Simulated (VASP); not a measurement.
# LaSi2Os2 (I4/mmm) in VASP: single point with r2SCAN

Aim: the single point of LaSi2Os2 with r2SCAN.

All numbers are computed with VASP 6.6.1; they aren't measurements. Logs are shortened: lines on timing, memory, paths and dates and some standing lists are left out, and cuts for length are marked.

### Step 1. The cell of the first run

Symmetry: I4/mmm, No. 139, tetragonal system. Conventional cell: a = 4.240 Å, b = 4.240 Å, c = 10.159 Å, α = 90.00°, β = 90.00°, γ = 90.00°. Within 3.4 Å of Os (site symmetry -4m2) lie 4 Si at 2.40 Å and 4 Os at 3.00 Å and 4 La at 3.31 Å. Within 3.4 Å of Si (site symmetry 4mm) lie 4 Os at 2.40 Å and 1 Si at 2.85 Å and 4 La at 3.32 Å. La (site symmetry 4/mmm) has 8 Os at 3.31 Å and 10 Si at 3.32 to 3.66 Å and 4 La at 4.24 Å within 4.4 Å.

### Step 2. Single point, r2SCAN

POSCAR

```
LaSi2Os2
1.0
    0.0000000000      4.2404730000     -0.0000002087
    4.2404730000      0.0000000000     -0.0000002087
    2.1202362500      2.1202362500     -5.0795302087
Os Si La
2 2 1
Direct
    0.7500000000      0.2500000000      0.5000000000
    0.2500000000      0.7500000000      0.5000000000
    0.3598328026      0.3598328026      0.2803343948
    0.6401671974      0.6401671974      0.7196656052
    0.0000000000      0.0000000000      0.0000000000
```

INCAR.step1

```
SYSTEM = LaSi2Os2
ALGO     = Normal         ! electronic algorithm
EDIFF    = 1E-5           ! SCF threshold, eV
ENCUT    = 660            ! plane-wave cutoff, eV
GGA      = PE             ! functional
GGA_COMPAT= .False.      
ISMEAR   = -1             ! smearing method
LASPH    = .True.         ! aspherical terms in the spheres
LCHARG   = .False.        ! write CHGCAR
LMAXMIX  = 6              ! l up to which the mixer works
LREAL    = .False.        ! projectors in reciprocal space
LWAVE    = .True.         ! write WAVECAR
NBANDS   = 26             ! bands
NELM     = 200            ! most SCF steps
PREC     = Accurate       ! precision mode
SIGMA    = 0.1            ! smearing width, eV
```

INCAR.step2

```
SYSTEM = LaSi2Os2
ALGO     = Normal         ! electronic algorithm
EDIFF    = 1E-6           ! SCF threshold, eV
ENCUT    = 660            ! plane-wave cutoff, eV
GGA_COMPAT= .False.      
ISIF     = 2              ! what is computed and relaxed
ISMEAR   = -1             ! smearing method
ISTART   = 1            
LASPH    = .True.         ! aspherical terms in the spheres
LCHARG   = .True.         ! write CHGCAR
LELF     = .True.         ! ELF
LMAXMIX  = 6              ! l up to which the mixer works
LMIXTAU  = .True.       
LREAL    = .False.        ! projectors in reciprocal space
LVHAR    = .True.       
LWAVE    = .False.        ! write WAVECAR
METAGGA  = R2SCAN         ! meta-GGA
NBANDS   = 26             ! bands
NELM     = 200            ! most SCF steps
PREC     = Accurate       ! precision mode
SIGMA    = 0.1            ! smearing width, eV
```

KPOINTS

```
k-points
0
Gamma
  7 7 7
  0 0 0
```

Potentials or basis: VASP PAW PBE potentials, release 64 (Os, Si, La).

The run is started by

```console
$ cat potpaw_PBE.64/Os/POTCAR potpaw_PBE.64/Si/POTCAR potpaw_PBE.64/La/POTCAR > POTCAR
$ cp INCAR.step1 INCAR
$ mpirun -np 1 vasp_std > vasp.out
$ cp INCAR.step2 INCAR
$ mpirun -np 1 vasp_std > vasp.out
```

OUTCAR:

```text
SYSTEM = LaSi2Os2
   EDIFF = 1E-6
   ENCUT = 660
   ISIF = 2
   ISMEAR = -1
   ISTART = 1
   LASPH = .True.
   LREAL = .False.
   METAGGA = R2SCAN
   NELM = 200
   PREC = Accurate

 ion  position               nearest neighbor table
   1  0.750  0.250  0.500-   3 2.40   4 2.40   3 2.40   4 2.40   2 3.00   2 3.00   2 3.00   2 3.00
                             5 3.31   5 3.31   5 3.31   5 3.31
   2  0.250  0.750  0.500-   3 2.40   4 2.40   3 2.40   4 2.40   1 3.00   1 3.00   1 3.00   1 3.00
                             5 3.31   5 3.31   5 3.31   5 3.31
   3  0.360  0.360  0.280-   1 2.40   2 2.40   2 2.40   1 2.40   4 2.85   5 3.32   5 3.32   5 3.32
                             5 3.32
   4  0.640  0.640  0.720-   1 2.40   2 2.40   2 2.40   1 2.40   3 2.85   5 3.32   5 3.32   5 3.32
                             5 3.32
   5  0.000  0.000  0.000-   1 3.31   2 3.31   1 3.31   2 3.31   1 3.31   2 3.31   1 3.31   2 3.31
                             3 3.32   4 3.32   4 3.32   3 3.32   4 3.32   3 3.32   4 3.32   3 3.32

  LATTYP: Found a body centered tetragonal cell.
 ALAT       =     4.2404730000
 C/A-ratio  =     2.3957374566

  Lattice vectors:

 A1 = (  -2.1202362500,   2.1202367500,   5.0795300000)
 A2 = (   2.1202367500,  -2.1202362500,   5.0795300000)
 A3 = (   2.1202362500,   2.1202362500,  -5.0795302087)

Analysis of symmetry for initial positions (statically):
=====================================================================
 Subroutine PRICEL returns:
 Original cell was already a primitive cell.

 Routine SETGRP: Setting up the symmetry group for a
 body centered tetragonal supercell.

 Subroutine GETGRP returns: Found 16 space group operations
 (whereof 16 operations were pure point group operations)
 out of a pool of 16 trial point group operations.

The static configuration has the point symmetry D_4h.

Analysis of symmetry for dynamics (positions and initial velocities):
=====================================================================
 Subroutine PRICEL returns:
 Original cell was already a primitive cell.

 Routine SETGRP: Setting up the symmetry group for a
 body centered tetragonal supercell.

 Subroutine GETGRP returns: Found 16 space group operations
 (whereof 16 operations were pure point group operations)
 out of a pool of 16 trial point group operations.

The dynamic configuration has the point symmetry D_4h.

 Subroutine INISYM returns: Found 16 space group operations
 (whereof 16 operations are pure point group operations),
 and found     1 'primitive' translations

----------------------------------------------------------------------------------------

[... 103 lines left out ...]
   NFREE  =      0    steps in history (QN), initial steepest desc. (CG)
   ISIF   =      2    stress and relaxation
   ISYM   =      2    0-nonsym 1-usesym 2-fastsym
   POTIM  = 0.5000    time-step for ionic-motion
   TEBEG  =    0.0;   TEEND  =   0.0 temperature during run
   PSTRESS=    0.0 pullay stress
   NELECT =      35.0000    total number of electrons
   NUPDOWN=      -1.0000    fix difference up-down
   EMIN   =  10.00;   EMAX   =-10.00  energy-range for DOS
   EFERMI =   0.00;   METHOD = LEGACY
   ISMEAR =    -1;   SIGMA  =   0.10  broadening in eV -4-tet -1-fermi 0-gaus
   EFERMI_NEDOS =   21; number of points for ismear=-14 and -15
   IALGO  =     38    algorithm
   IMIX   =      4    mixing-type and parameters
     AMIX     =   0.40;   BMIX     =  1.00
     AMIX_MAG =   1.60;   BMIX_MAG =  1.00
  volume/ion in A,a.u.               =      18.27       123.28
  Fermi-wavevector in a.u.,A,eV,Ry     =   1.189087  2.247048 19.237642  1.413927
  Thomas-Fermi vector in A             =   2.325202
   LORBIT       =      0    0 simple, 1 ext, 2 COOP (PROOUT), +10 PAW based schemes
   METAGGA = R2SCAN    functional components
   LHFCALC =     F    Hartree Fock is set to
   AEXX    =    0.0000 exact exchange contribution
   IVDW    =     0    specifies the selected vdW correction
   LEPSILON=     F    determine dielectric tensor
   LRPA    =     F    only Hartree local field effects (RPA)
 non-spin polarized calculation
  energy-cutoff  :      660.00
  volume of cell :       91.34
 maximum number of plane-waves:      3540
   NGX = 17   NGY = 17   NGZ = 25

 number of electron      35.0000000 magnetization

 Free energy of the ion-electron system (eV)
  ---------------------------------------------------
  ext. energy  EPLUGINS =         0.00000000
  ---------------------------------------------------
  free energy    TOTEN  =      -157.20279610 eV

  energy without entropy =     -157.12696538  energy(sigma->0) =     -157.16488074

 E-fermi :   8.6169     XC(G=0): -12.3195

 val. band max:        8.6133963286   @ k =   0.0000   0.0000   0.2857
 cond. band min:       8.6194724041   @ k =   0.0000   0.0000   0.4286
 fundamental gap:      0.0060760755
 Fermi energy:         8.6168612934

 k-point     1 :       0.0000    0.0000    0.0000
  band No.  band energies     occupation
      1     -24.7848      2.00000
      2      -8.1150      2.00000
      3      -8.0854      2.00000
      4      -8.0854      2.00000
      5      -2.5980      2.00000
      6       0.2880      2.00000
[... 685 lines left out ...]
     25      11.5836      0.00000
     26      11.6085      0.00000

 [... further k-points ...]

------------------------ aborting loop because EDIFF is reached ----------------------------------------

  FORCE on cell =-STRESS in cart. coord.  units (eV):
  Direction    XX          YY          ZZ          XY          YZ          ZX
  --------------------------------------------------------------------------------------
  -------------------------------------------------------------------------------------
  Total       -0.7088921     -0.7088921     -1.4284483     -0.0000000     -0.0000000     -0.0000000
  in kB      -12.4347937    -12.4347937    -25.0566480     -0.0000000     -0.0000006     -0.0000006
  external PRESSURE =     -16.6420785 kB  Pullay stress =       0.0000000 kB

 VOLUME and BASIS-vectors are now :
 -----------------------------------------------------------------------------
  energy-cutoff  :      660.00
  volume of cell :       91.34
      direct lattice vectors                 reciprocal lattice vectors
     0.000000000  4.240473000 -0.000000209     0.000000005  0.235822754  0.098434292
     4.240473000  0.000000000 -0.000000209     0.235822754  0.000000005  0.098434292
     2.120236250  2.120236250 -5.079530209    -0.000000010 -0.000000010 -0.196868608

 POSITION                                       TOTAL-FORCE (eV/Angst)
 -----------------------------------------------------------------------------------
      2.12024      4.24047     -2.53977         0.000000     -0.000000     -0.000000
      4.24047      2.12024     -2.53977        -0.000000      0.000000     -0.000000
      2.12024      2.12024     -1.42397         0.000000      0.000000      0.066771
      4.24047      4.24047     -3.65556        -0.000000     -0.000000     -0.066771
      0.00000      0.00000      0.00000        -0.000000      0.000000     -0.000000
 -----------------------------------------------------------------------------------
    total drift:                                0.000000      0.000000      0.000000

  FREE ENERGIE OF THE ION-ELECTRON SYSTEM (eV)
  ---------------------------------------------------
  free  energy   TOTEN  =      -157.2027960991 eV

  energy  without entropy=     -157.1269653767  energy(sigma->0) =     -157.16488074
```

It took 21 min on 1 thread of Oxide Virtual Turin-like, shared host; peak memory 0.35 GiB.

Results:

```yaml
Free_energy: -157.2028 eV
Pressure: -1.7 GPa
Largest_force: 0.067 eV/Å
Band_gap_on_the_k_mesh: zero (an odd number of electrons rules out a gap without spin polarisation)
```

Forces on the atoms (eV/Å):
```
Os   0.000  0.000  0.000
Os   0.000  0.000  0.000
Si   0.000  0.000  0.067
Si   0.000  0.000 -0.067
La   0.000  0.000  0.000
```

Caveat: the PAW data sets were made with another functional, which shifts forces and pressure a little; spin-orbit coupling is left out, which moves the levels of the heavy elements.
